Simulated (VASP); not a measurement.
# YHg (Pm-3m) in VASP: further runs

YHg is run at these levels: PBEsol; tasks: single point.

Everything below comes from runs of VASP 6.6.1. Logs are shortened: lines on timing, memory, paths and dates and some standing lists are left out, and cuts for length are marked.

**1. The cell of the first run**

It takes space group Pm-3m (No. 221, cubic). The conventional cell has a = 3.605 Å, b = 3.605 Å, c = 3.605 Å, α = 90.00°, β = 90.00°, γ = 90.00°. Within 4.1 Å of Y (site symmetry m-3m) lie 8 Hg at 3.12 Å and 6 Y at 3.60 Å. Within 4.1 Å of Hg (site symmetry m-3m) lie 8 Y at 3.12 Å and 6 Hg at 3.60 Å.

**2. Single point, PBEsol**

The input, INCAR:

```
SYSTEM = YHg
  PREC = Accurate
  ENCUT = 520
  EDIFF = 1E-6
  ISMEAR = -1
  SIGMA = 0.15
  LREAL = .FALSE.
  LASPH = .TRUE.
  NELM = 100
  ALGO = Normal
  ISIF = 2
  LWAVE = .FALSE.
  LCHARG = .FALSE.
  GGA = PS
  NBANDS = 18
```

The input, KPOINTS:

```
regular mesh
0
G
  8 8 8
  0 0 0
```

The input, POSCAR:

```
YHg
1.0
    3.6048768801      0.0000000000      0.0000000000
    0.0000000000      3.6048768801      0.0000000000
    0.0000000000      0.0000000000      3.6048768801
Y Hg
1 1
Direct
    0.5000000000      0.5000000000      0.5000000000
    0.0000000000      0.0000000000      0.0000000000
```

Potentials or basis: VASP PAW PBE potentials, release 64 (Y_sv, Hg).

Command:

```bash
$ cat potpaw_PBE.64/Y_sv/POTCAR potpaw_PBE.64/Hg/POTCAR > POTCAR
$ mpirun -np 1 vasp_std > vasp.out
```

OUTCAR:

```text
SYSTEM = YHg
   PREC = Accurate
   ENCUT = 520
   EDIFF = 1E-6
   ISMEAR = -1
   LREAL = .FALSE.
   LASPH = .TRUE.
   NELM = 100
   ISIF = 2
   GGA = PS

 ion  position               nearest neighbor table
   1  0.500  0.500  0.500-   2 3.12   2 3.12   2 3.12   2 3.12   2 3.12   2 3.12   2 3.12   2 3.12

   2  0.000  0.000  0.000-   1 3.12   1 3.12   1 3.12   1 3.12   1 3.12   1 3.12   1 3.12   1 3.12

  LATTYP: Found a simple cubic cell.
 ALAT       =     3.6048768801

  Lattice vectors:

 A1 = (   3.6048768801,   0.0000000000,   0.0000000000)
 A2 = (   0.0000000000,   3.6048768801,   0.0000000000)
 A3 = (   0.0000000000,   0.0000000000,   3.6048768801)

Analysis of symmetry for initial positions (statically):
=====================================================================
 Subroutine PRICEL returns:
 Original cell was already a primitive cell.

 Routine SETGRP: Setting up the symmetry group for a
 simple cubic supercell.

 Subroutine GETGRP returns: Found 48 space group operations
 (whereof 48 operations were pure point group operations)
 out of a pool of 48 trial point group operations.

The static configuration has the point symmetry O_h .

Analysis of symmetry for dynamics (positions and initial velocities):
=====================================================================
 Subroutine PRICEL returns:
 Original cell was already a primitive cell.

 Routine SETGRP: Setting up the symmetry group for a
 simple cubic supercell.

 Subroutine GETGRP returns: Found 48 space group operations
 (whereof 48 operations were pure point group operations)
 out of a pool of 48 trial point group operations.

The dynamic configuration has the point symmetry O_h .

 Subroutine INISYM returns: Found 48 space group operations
 (whereof 48 operations are pure point group operations),
 and found     1 'primitive' translations

----------------------------------------------------------------------------------------

                                     Primitive cell

  volume of cell :      46.8459

  direct lattice vectors                    reciprocal lattice vectors
     3.604876880  0.000000000  0.000000000     0.277401984  0.000000000  0.000000000
     0.000000000  3.604876880  0.000000000     0.000000000  0.277401984  0.000000000
     0.000000000  0.000000000  3.604876880     0.000000000  0.000000000  0.277401984

  length of vectors
     3.604876880  3.604876880  3.604876880     0.277401984  0.277401984  0.277401984

  position of ions in fractional coordinates (direct lattice)
     0.500000000  0.500000000  0.500000000
     0.000000000  0.000000000  0.000000000

  ion indices of the primitive-cell ions
   primitive index   ion index
                 1           1
                 2           2

----------------------------------------------------------------------------------------

 KPOINTS: regular mesh

Automatic generation of k-mesh.
 Grid dimensions read from file:
 generate k-points for:    8    8    8

 Generating k-lattice:

  Cartesian coordinates                     Fractional coordinates (reciprocal lattice)
     0.034675248  0.000000000  0.000000000     0.125000000  0.000000000  0.000000000
     0.000000000  0.034675248  0.000000000     0.000000000  0.125000000  0.000000000
     0.000000000  0.000000000  0.034675248     0.000000000  0.000000000  0.125000000

  Length of vectors
     0.034675248  0.034675248  0.034675248

  Shift w.r.t. Gamma in fractional coordinates (k-lattice)
     0.000000000  0.000000000  0.000000000

 Subroutine IBZKPT returns following result:
 ===========================================

 Found     35 irreducible k-points:

 Following reciprocal coordinates:
            Coordinates               Weight
  0.000000  0.000000  0.000000      1.000000
  0.125000  0.000000  0.000000      6.000000
  0.250000  0.000000  0.000000      6.000000
  0.375000  0.000000  0.000000      6.000000
  0.500000  0.000000  0.000000      3.000000
  0.125000  0.125000  0.000000     12.000000
[... 16 lines left out ...]
  0.375000  0.375000  0.125000     24.000000
  0.500000  0.375000  0.125000     24.000000
 [... further k-points ...]
   k-points           NKPTS =     35   k-points in BZ     NKDIM =     35   number of bands    NBANDS=     18
   number of dos      NEDOS =    301   number of ions     NIONS =      2
   total plane-waves  NPLWV =  21952
   dimension x,y,z NGX =    28 NGY =   28 NGZ =   28
   dimension x,y,z NGXF=    56 NGYF=   56 NGZF=   56
   ions per type =               1   1
   NGX,Y,Z   is equivalent  to a cutoff of  12.91, 12.91, 12.91 a.u.
   NGXF,Y,Z  is equivalent  to a cutoff of  25.83, 25.83, 25.83 a.u.
 SYSTEM =  YHg
   PREC   = accura    normal or accurate (medium, high low for compatibility)
   ISTART =      0    job   : 0-new  1-cont  2-samecut
   ICHARG =      2    charge: 1-file 2-atom 10-const
   ISPIN  =      1    spin polarized calculation?
   LNONCOLLINEAR =      F non collinear calculations
   LSORBIT =      F    spin-orbit coupling
   LASPH  =      T    aspherical Exc in radial PAW
   ENCUT  =  520.0 eV  38.22 Ry    6.18 a.u.   6.70  6.70  6.70*2*pi/ulx,y,z
   NELM   =    100;   NELMIN=  2; NELMDL= -5     # of ELM steps
   EDIFF  = 0.1E-05   stopping-criterion for ELM
   LREAL  =      F    real-space projection
   EDIFFG = 0.1E-04   stopping-criterion for IOM
   NSW    =      0    number of steps for IOM
   IBRION =     -1    ionic relax: 0-MD 1-quasi-New 2-CG
   NFREE  =      0    steps in history (QN), initial steepest desc. (CG)
   ISIF   =      2    stress and relaxation
   ISYM   =      2    0-nonsym 1-usesym 2-fastsym
   POTIM  = 0.5000    time-step for ionic-motion
   TEBEG  =    0.0;   TEEND  =   0.0 temperature during run
   PSTRESS=    0.0 pullay stress
   NELECT =      23.0000    total number of electrons
   NUPDOWN=      -1.0000    fix difference up-down
   EMIN   =  10.00;   EMAX   =-10.00  energy-range for DOS
   EFERMI =   0.00;   METHOD = LEGACY
   ISMEAR =    -1;   SIGMA  =   0.15  broadening in eV -4-tet -1-fermi 0-gaus
   EFERMI_NEDOS =   21; number of points for ismear=-14 and -15
   IALGO  =     38    algorithm
   IMIX   =      4    mixing-type and parameters
     AMIX     =   0.40;   BMIX     =  1.00
     AMIX_MAG =   1.60;   BMIX_MAG =  1.00
  volume/ion in A,a.u.               =      23.42       158.07
  Fermi-wavevector in a.u.,A,eV,Ry     =   1.291498  2.440577 22.694063  1.667967
  Thomas-Fermi vector in A             =   2.423264
   LORBIT       =      0    0 simple, 1 ext, 2 COOP (PROOUT), +10 PAW based schemes
   GGA     = PS    functional components
   LHFCALC =     F    Hartree Fock is set to
   AEXX    =    0.0000 exact exchange contribution
   IVDW    =     0    specifies the selected vdW correction
   LEPSILON=     F    determine dielectric tensor
   LRPA    =     F    only Hartree local field effects (RPA)
 non-spin polarized calculation
  energy-cutoff  :      520.00
  volume of cell :       46.85
 maximum number of plane-waves:      1328
 NGX is ok and might be reduce to    28
   NGX = 13   NGY = 13   NGZ = 13

 number of electron      22.9999995 magnetization

 Free energy of the ion-electron system (eV)
  ---------------------------------------------------
  ext. energy  EPLUGINS =         0.00000000
  ---------------------------------------------------
  free energy    TOTEN  =        -8.65355277 eV

  energy without entropy =       -8.52188186  energy(sigma->0) =       -8.58771732

 E-fermi :   4.2858     XC(G=0): -11.0575

 val. band max:        4.2777423543   @ k =   0.5000   0.0000   0.0000
 cond. band min:       4.3033212780   @ k =   0.2500   0.2500   0.0000
 fundamental gap:      0.0255789237
 Fermi energy:         4.2857688899

 k-point     1 :       0.0000    0.0000    0.0000
  band No.  band energies     occupation
      1     -38.5316      2.00000
      2     -18.4368      2.00000
      3     -18.4368      2.00000
      4     -18.4368      2.00000
      5      -4.0217      2.00000
      6      -3.7044      2.00000
[... 10 lines left out ...]
     17       9.0093      0.00000
     18       9.0093      0.00000

 k-point     2 :       0.1250    0.0000    0.0000
  band No.  band energies     occupation
      1     -38.5283      2.00000
      2     -18.4881      2.00000
      3     -18.4336      2.00000
      4     -18.4336      2.00000
      5      -3.7955      2.00000
      6      -3.6779      2.00000
[... 10 lines left out ...]
     17      10.3443      0.00000
     18      10.3443      0.00000

 k-point     3 :       0.2500    0.0000    0.0000
  band No.  band energies     occupation
      1     -38.5203      2.00000
      2     -18.6096      2.00000
      3     -18.4261      2.00000
      4     -18.4261      2.00000
      5      -3.6124      2.00000
      6      -3.5019      2.00000
[... 10 lines left out ...]
     17      12.0762      0.00000
     18      12.0762      0.00000

 k-point     4 :       0.3750    0.0000    0.0000
  band No.  band energies     occupation
      1     -38.5122      2.00000
      2     -18.7277      2.00000
      3     -18.4185      2.00000
      4     -18.4185      2.00000
      5      -3.5449      2.00000
      6      -3.3195      2.00000
[... 375 lines left out ...]
      4     -18.4424      2.00000
      5      -3.4709      2.00000
      6      -3.3795      2.00000
[... 10 lines left out ...]
     17      10.4312      0.00000
     18      12.5217      0.00000

 k-point    23 :       0.3750    0.3750    0.1250
  band No.  band energies     occupation
      1     -38.4914      2.00000
      2     -18.6767      2.00000
      3     -18.6674      2.00000
      4     -18.4352      2.00000
      5      -3.5579      2.00000
      6      -3.4029      2.00000
[... 10 lines left out ...]
     17       9.6594      0.00000
     18      12.0155      0.00000

 k-point    24 :       0.5000    0.3750    0.1250
  band No.  band energies     occupation
      1     -38.4883      2.00000
      2     -18.7150      2.00000
      3     -18.6639      2.00000
      4     -18.4302      2.00000
      5      -3.6085      2.00000
      6      -3.4161      2.00000
[... 10 lines left out ...]
     17       9.5749      0.00000
     18      11.7399      0.00000

 [... further k-points ...]

------------------------ aborting loop because EDIFF is reached ----------------------------------------

  FORCE on cell =-STRESS in cart. coord.  units (eV):
  Direction    XX          YY          ZZ          XY          YZ          ZX
  --------------------------------------------------------------------------------------
  -------------------------------------------------------------------------------------
  Total        1.2063600      1.2063600      1.2063600      0.0000000      0.0000000      0.0000000
  in kB       41.2587614     41.2587614     41.2587614      0.0000000      0.0000000      0.0000000
  external PRESSURE =      41.2587614 kB  Pullay stress =       0.0000000 kB

 VOLUME and BASIS-vectors are now :
 -----------------------------------------------------------------------------
  energy-cutoff  :      520.00
  volume of cell :       46.85
      direct lattice vectors                 reciprocal lattice vectors
     3.604876880  0.000000000  0.000000000     0.277401984  0.000000000  0.000000000
     0.000000000  3.604876880  0.000000000     0.000000000  0.277401984  0.000000000
     0.000000000  0.000000000  3.604876880     0.000000000  0.000000000  0.277401984

 POSITION                                       TOTAL-FORCE (eV/Angst)
 -----------------------------------------------------------------------------------
      1.80244      1.80244      1.80244         0.000000      0.000000      0.000000
      0.00000      0.00000      0.00000         0.000000      0.000000      0.000000
 -----------------------------------------------------------------------------------
    total drift:                               -0.000000      0.000000      0.000000

  FREE ENERGIE OF THE ION-ELECTRON SYSTEM (eV)
  ---------------------------------------------------
  free  energy   TOTEN  =        -8.6535527700 eV

  energy  without entropy=       -8.5218818637  energy(sigma->0) =       -8.58771732
```

Wall time 30 s (1 thread of Intel Xeon 8259CL, shared host); peak memory 0.19 GiB.

Results:

| Property | Result |
| --- | --- |
| Free energy | -8.6536 eV |
| Pressure | 4.1 GPa |
| Band gap on the k mesh | zero (an odd number of electrons rules out a gap without spin polarisation) |

Caveat: the cell stands under pressure; the PAW data sets were made with another functional, which shifts forces and pressure a little; spin-orbit coupling is left out, which moves the levels of the heavy elements.

(Continued in part 2 of 2.)
